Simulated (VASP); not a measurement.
# NaHg2 (P6/mmm) in VASP: single point with r2SCAN

Aim: the single point of NaHg2 with r2SCAN.

Program: VASP 6.6.1. These are calculated values, not measurements. Logs are shortened: lines on timing, memory, paths and dates and some standing lists are left out, and cuts for length are marked.

**1. The cell of the first run**

Symmetry: P6/mmm, No. 191, hexagonal system. Conventional cell: a = 4.938 Å, b = 4.938 Å, c = 3.172 Å, α = 90.00°, β = 90.00°, γ = 120.00°. Within 4.2 Å of Na (site symmetry 6/mmm) lie 2 Na at 3.17 Å and 12 Hg at 3.26 Å. Within 3.8 Å of Hg (site symmetry -6m2) lie 5 Hg at 2.85 to 3.17 Å and 6 Na at 3.26 Å.

**2. Single point, r2SCAN**

POSCAR

```
NaHg2
1.0
    4.9379573067      0.0000000000      0.0000000000
   -2.4689786534      4.2763967104      0.0000000000
    0.0000000000      0.0000000000      3.1719183304
Na Hg
1 2
Direct
    0.0000000000      0.0000000000      0.0000000000
    0.3333333333      0.6666666667      0.5000000000
    0.6666666667      0.3333333333      0.5000000000
```

INCAR.step1

```
PREC = Accurate
ENCUT = 1250
ISMEAR = 1
SIGMA = 0.1
LREAL = False
LASPH = True
NELM = 120
NBANDS = 32
GGA = PE
ALGO = Normal
EDIFF = 1E-5
LWAVE = True
LCHARG = False
GGA_COMPAT = False
```

INCAR.step2

```
PREC = Accurate
ENCUT = 1250
EDIFF = 1E-6
ISMEAR = 1
SIGMA = 0.1
LREAL = False
LASPH = True
NELM = 120
ALGO = Normal
ISIF = 2
LWAVE = False
LCHARG = True
METAGGA = R2SCAN
LMIXTAU = True
LELF = True
LVHAR = True
NBANDS = 32
ISTART = 1
GGA_COMPAT = False
```

KPOINTS

```
Automatic mesh
0
Gamma
  7 7 9
```

Potentials or basis: VASP PAW PBE potentials, release 64 (Na_sv, Hg_sv_GW).

Command:

```sh
$ cat potpaw_PBE.64/Na_sv/POTCAR potpaw_PBE.64/Hg_sv_GW/POTCAR > POTCAR
$ cp INCAR.step1 INCAR
$ mpirun -np 1 vasp_std > vasp.out
$ cp INCAR.step2 INCAR
$ mpirun -np 1 vasp_std > vasp.out
```

OUTCAR:

```text
PREC = Accurate
   ENCUT = 1250
   EDIFF = 1E-6
   ISMEAR = 1
   LREAL = False
   LASPH = True
   NELM = 120
   ISIF = 2
   METAGGA = R2SCAN
   ISTART = 1

 ion  position               nearest neighbor table
   1  0.000  0.000  0.000-
   2  0.333  0.667  0.500-   3 2.85   3 2.85   3 2.85
   3  0.667  0.333  0.500-   2 2.85   2 2.85   2 2.85

  LATTYP: Found a hexagonal cell.
 ALAT       =     4.9379573067
 C/A-ratio  =     0.6423543448

  Lattice vectors:

 A1 = (   4.9379573067,   0.0000000000,   0.0000000000)
 A2 = (  -2.4689786534,   4.2763967104,   0.0000000000)
 A3 = (   0.0000000000,   0.0000000000,   3.1719183304)

Analysis of symmetry for initial positions (statically):
=====================================================================
 Subroutine PRICEL returns:
 Original cell was already a primitive cell.

 Routine SETGRP: Setting up the symmetry group for a
 hexagonal supercell.

 Subroutine GETGRP returns: Found 24 space group operations
 (whereof 24 operations were pure point group operations)
 out of a pool of 24 trial point group operations.

The static configuration has the point symmetry D_6h.

Analysis of symmetry for dynamics (positions and initial velocities):
=====================================================================
 Subroutine PRICEL returns:
 Original cell was already a primitive cell.

 Routine SETGRP: Setting up the symmetry group for a
 hexagonal supercell.

 Subroutine GETGRP returns: Found 24 space group operations
 (whereof 24 operations were pure point group operations)
 out of a pool of 24 trial point group operations.

The dynamic configuration has the point symmetry D_6h.

 Subroutine INISYM returns: Found 24 space group operations
 (whereof 24 operations are pure point group operations),
 and found     1 'primitive' translations

----------------------------------------------------------------------------------------

                                     Primitive cell

  volume of cell :      66.9803

  direct lattice vectors                    reciprocal lattice vectors
     4.937957307  0.000000000  0.000000000     0.202512889  0.116920864  0.000000000
    -2.468978653  4.276396710  0.000000000     0.000000000  0.233841729  0.000000000
     0.000000000  0.000000000  3.171918330     0.000000000  0.000000000  0.315266629

  length of vectors
     4.937957307  4.937957515  3.171918330     0.233841739  0.233841729  0.315266629

  position of ions in fractional coordinates (direct lattice)
     0.000000000  0.000000000  0.000000000
     0.333333333  0.666666667  0.500000000
     0.666666667  0.333333333  0.500000000

  ion indices of the primitive-cell ions
   primitive index   ion index
                 1           1
                 2           2
                 3           3

----------------------------------------------------------------------------------------

 KPOINTS: Automatic mesh

Automatic generation of k-mesh.
 Grid dimensions read from file:
 generate k-points for:    7    7    9

 Generating k-lattice:

  Cartesian coordinates                     Fractional coordinates (reciprocal lattice)
     0.028930413  0.016702981  0.000000000     0.142857143  0.000000000  0.000000000
     0.000000000  0.033405961  0.000000000     0.000000000  0.142857143  0.000000000
     0.000000000  0.000000000  0.035029625     0.000000000  0.000000000  0.111111111

  Length of vectors
     0.033405963  0.033405961  0.035029625

  Shift w.r.t. Gamma in fractional coordinates (k-lattice)
     0.000000000  0.000000000  0.000000000

 Subroutine IBZKPT returns following result:
 ===========================================

 Found     40 irreducible k-points:

 Following reciprocal coordinates:
            Coordinates               Weight
  0.000000  0.000000  0.000000      1.000000
  0.142857  0.000000  0.000000      6.000000
  0.285714  0.000000  0.000000      6.000000
  0.428571  0.000000  0.000000      6.000000
  0.142857  0.142857  0.000000      6.000000
  0.285714  0.142857  0.000000     12.000000
[... 16 lines left out ...]
  0.428571  0.142857  0.222222     12.000000
  0.285714  0.285714  0.222222     12.000000
 [... further k-points ...]
   k-points           NKPTS =     40   k-points in BZ     NKDIM =     40   number of bands    NBANDS=     32
   number of dos      NEDOS =    301   number of ions     NIONS =      3
   total plane-waves  NPLWV = 144000
   dimension x,y,z NGX =    60 NGY =   60 NGZ =   40
   dimension x,y,z NGXF=   120 NGYF=  120 NGZF=   80
   ions per type =               1   2
   NGX,Y,Z   is equivalent  to a cutoff of  20.20, 20.20, 20.96 a.u.
   NGXF,Y,Z  is equivalent  to a cutoff of  40.40, 40.40, 41.93 a.u.
 SYSTEM =  unknown system
   PREC   = accura    normal or accurate (medium, high low for compatibility)
   ISTART =      1    job   : 0-new  1-cont  2-samecut
   ICHARG =      0    charge: 1-file 2-atom 10-const
   ISPIN  =      1    spin polarized calculation?
   LNONCOLLINEAR =      F non collinear calculations
   LSORBIT =      F    spin-orbit coupling
   LASPH  =      T    aspherical Exc in radial PAW
   ENCUT  = 1250.0 eV  91.87 Ry    9.59 a.u.  14.24 14.24  9.14*2*pi/ulx,y,z
   NELM   =    120;   NELMIN=  2; NELMDL=  0     # of ELM steps
   EDIFF  = 0.1E-05   stopping-criterion for ELM
   LREAL  =      F    real-space projection
   EDIFFG = 0.1E-04   stopping-criterion for IOM
   NSW    =      0    number of steps for IOM
   IBRION =     -1    ionic relax: 0-MD 1-quasi-New 2-CG
   NFREE  =      0    steps in history (QN), initial steepest desc. (CG)
   ISIF   =      2    stress and relaxation
   ISYM   =      2    0-nonsym 1-usesym 2-fastsym
   POTIM  = 0.5000    time-step for ionic-motion
   TEBEG  =    0.0;   TEEND  =   0.0 temperature during run
   PSTRESS=    0.0 pullay stress
   NELECT =      49.0000    total number of electrons
   NUPDOWN=      -1.0000    fix difference up-down
   EMIN   =  10.00;   EMAX   =-10.00  energy-range for DOS
   EFERMI =   0.00;   METHOD = LEGACY
   ISMEAR =     1;   SIGMA  =   0.10  broadening in eV -4-tet -1-fermi 0-gaus
   EFERMI_NEDOS =   21; number of points for ismear=-14 and -15
   IALGO  =     38    algorithm
   IMIX   =      4    mixing-type and parameters
     AMIX     =   0.40;   BMIX     =  1.00
     AMIX_MAG =   1.60;   BMIX_MAG =  1.00
  volume/ion in A,a.u.               =      22.33       150.67
  Fermi-wavevector in a.u.,A,eV,Ry     =   1.475110  2.787554 29.605592  2.175950
  Thomas-Fermi vector in A             =   2.589799
   LORBIT       =      0    0 simple, 1 ext, 2 COOP (PROOUT), +10 PAW based schemes
   METAGGA = R2SCAN    functional components
   LHFCALC =     F    Hartree Fock is set to
   AEXX    =    0.0000 exact exchange contribution
   IVDW    =     0    specifies the selected vdW correction
   LEPSILON=     F    determine dielectric tensor
   LRPA    =     F    only Hartree local field effects (RPA)
 non-spin polarized calculation
 Methfessel and Paxton  Order N= 1 SIGMA  =   0.10
  energy-cutoff  :     1250.00
  volume of cell :       66.98
 maximum number of plane-waves:      6768
 NGX is ok and might be reduce to    60
   NGX = 29   NGY = 29   NGZ = 19

 number of electron      49.0000001 magnetization

 Free energy of the ion-electron system (eV)
  ---------------------------------------------------
  ext. energy  EPLUGINS =         0.00000000
  ---------------------------------------------------
  free energy    TOTEN  =      -102.87026835 eV

  energy without entropy =     -102.86941996  energy(sigma->0) =     -102.86998555

 E-fermi :   5.2868     XC(G=0): -11.0238

 val. band max:        5.2492477537   @ k =   0.1429   0.1429   0.4444
 cond. band min:       5.2932907532   @ k =   0.4286   0.1429   0.3333
 fundamental gap:      0.0440429995
 Fermi energy:         5.2867981440

 k-point     1 :       0.0000    0.0000    0.0000
  band No.  band energies     occupation
      1    -112.6567      2.00000
      2    -112.6514      2.00000
      3     -60.4197      2.00000
      4     -60.4197      2.00000
      5     -60.3514      2.00000
      6     -60.3514      2.00000
[... 24 lines left out ...]
     31      17.2801      0.00000
     32      21.0154      0.00000

 k-point     2 :       0.1429    0.0000    0.0000
  band No.  band energies     occupation
      1    -112.6565      2.00000
      2    -112.6516      2.00000
      3     -60.4205      2.00000
      4     -60.4170      2.00000
      5     -60.3540      2.00000
      6     -60.3505      2.00000
[... 24 lines left out ...]
     31      17.2549      0.00000
     32      20.3510      0.00000

 k-point     3 :       0.2857    0.0000    0.0000
  band No.  band energies     occupation
      1    -112.6558      2.00000
      2    -112.6523      2.00000
      3     -60.4223      2.00000
      4     -60.4101      2.00000
      5     -60.3610      2.00000
      6     -60.3488      2.00000
[... 24 lines left out ...]
     31      17.0908      0.00000
     32      18.7104      0.00000

 k-point     4 :       0.4286    0.0000    0.0000
  band No.  band energies     occupation
      1    -112.6551      2.00000
      2    -112.6530      2.00000
      3     -60.4236      2.00000
      4     -60.4025      2.00000
      5     -60.3686      2.00000
      6     -60.3474      2.00000
[... 24 lines left out ...]
     31      16.9608      0.00000
     32      17.2108      0.00000

 k-point     5 :       0.1429    0.1429    0.0000
  band No.  band energies     occupation
      1    -112.6560      2.00000
      2    -112.6521      2.00000
      3     -60.4220      2.00000
      4     -60.4119      2.00000
      5     -60.3592      2.00000
      6     -60.3490      2.00000
[... 584 lines left out ...]
     31      14.0305      0.00000
     32      15.6467      0.00000

 k-point    22 :       0.2857    0.1429    0.2222
  band No.  band energies     occupation
      1    -112.6551      2.00000
      2    -112.6526      2.00000
      3     -60.4231      2.00000
      4     -60.4025      2.00000
      5     -60.3671      2.00000
      6     -60.3547      2.00000
[... 24 lines left out ...]
     31      15.0404      0.00000
     32      15.9798      0.00000

 k-point    23 :       0.4286    0.1429    0.2222
  band No.  band energies     occupation
      1    -112.6545      2.00000
      2    -112.6531      2.00000
      3     -60.4239      2.00000
      4     -60.3968      2.00000
      5     -60.3729      2.00000
      6     -60.3534      2.00000
[... 24 lines left out ...]
     31      14.7786      0.00000
     32      16.9023      0.00000

 k-point    24 :       0.2857    0.2857    0.2222
  band No.  band energies     occupation
      1    -112.6543      2.00000
      2    -112.6533      2.00000
      3     -60.4247      2.00000
      4     -60.3919      2.00000
      5     -60.3777      2.00000
      6     -60.3529      2.00000
[... 24 lines left out ...]
     31      14.1517      0.00000
     32      17.8864      0.00000

 [... further k-points ...]

------------------------ aborting loop because EDIFF is reached ----------------------------------------

  FORCE on cell =-STRESS in cart. coord.  units (eV):
  Direction    XX          YY          ZZ          XY          YZ          ZX
  --------------------------------------------------------------------------------------
  -------------------------------------------------------------------------------------
  Total        1.4655851      1.4655853      1.0988686     -0.0000000     -0.0000000      0.0000000
  in kB       35.0569646     35.0569685     26.2850639     -0.0000000     -0.0000000      0.0000000
  external PRESSURE =      32.1329990 kB  Pullay stress =       0.0000000 kB

 VOLUME and BASIS-vectors are now :
 -----------------------------------------------------------------------------
  energy-cutoff  :     1250.00
  volume of cell :       66.98
      direct lattice vectors                 reciprocal lattice vectors
     4.937957307  0.000000000  0.000000000     0.202512889  0.116920864  0.000000000
    -2.468978653  4.276396710  0.000000000     0.000000000  0.233841729  0.000000000
     0.000000000  0.000000000  3.171918330     0.000000000  0.000000000  0.315266629

 POSITION                                       TOTAL-FORCE (eV/Angst)
 -----------------------------------------------------------------------------------
      0.00000      0.00000      0.00000        -0.000000      0.000000      0.000000
     -0.00000      2.85093      1.58596        -0.000000      0.000000      0.000000
      2.46898      1.42547      1.58596         0.000000     -0.000000     -0.000000
 -----------------------------------------------------------------------------------
    total drift:                                0.000000     -0.000000      0.000000

  FREE ENERGIE OF THE ION-ELECTRON SYSTEM (eV)
  ---------------------------------------------------
  free  energy   TOTEN  =      -102.8702683503 eV

  energy  without entropy=     -102.8694199560  energy(sigma->0) =     -102.86998555
```

Wall time 16 min (1 thread of Intel Xeon 6975P-C (Granite Rapids), shared host); peak memory 0.59 GiB.

What came out:

| Quantity | Value |
| --- | --- |
| Free energy | -102.8703 eV |
| Pressure | 3.2 GPa |
| Band gap on the k mesh | zero (an odd number of electrons rules out a gap without spin polarisation) |

Levels at points of the mesh, in eV from the Fermi level:
```csv
k point,band 20,band 21,band 22,band 23,band 24,band 25,band 26,band 27,band 28,band 29
"(0.00, 0.00, 0.00)",-7.57,-7.57,-6.91,-6.91,0.08,1.20,1.20,4.07,4.07,4.65
```

Caveat: the cell stands under pressure; the PAW data sets were made with another functional, which shifts forces and pressure a little; spin-orbit coupling is left out, which moves the levels of the heavy elements.

The gap in the log of VASP goes by the Fermi energy; the results here count the filled bands.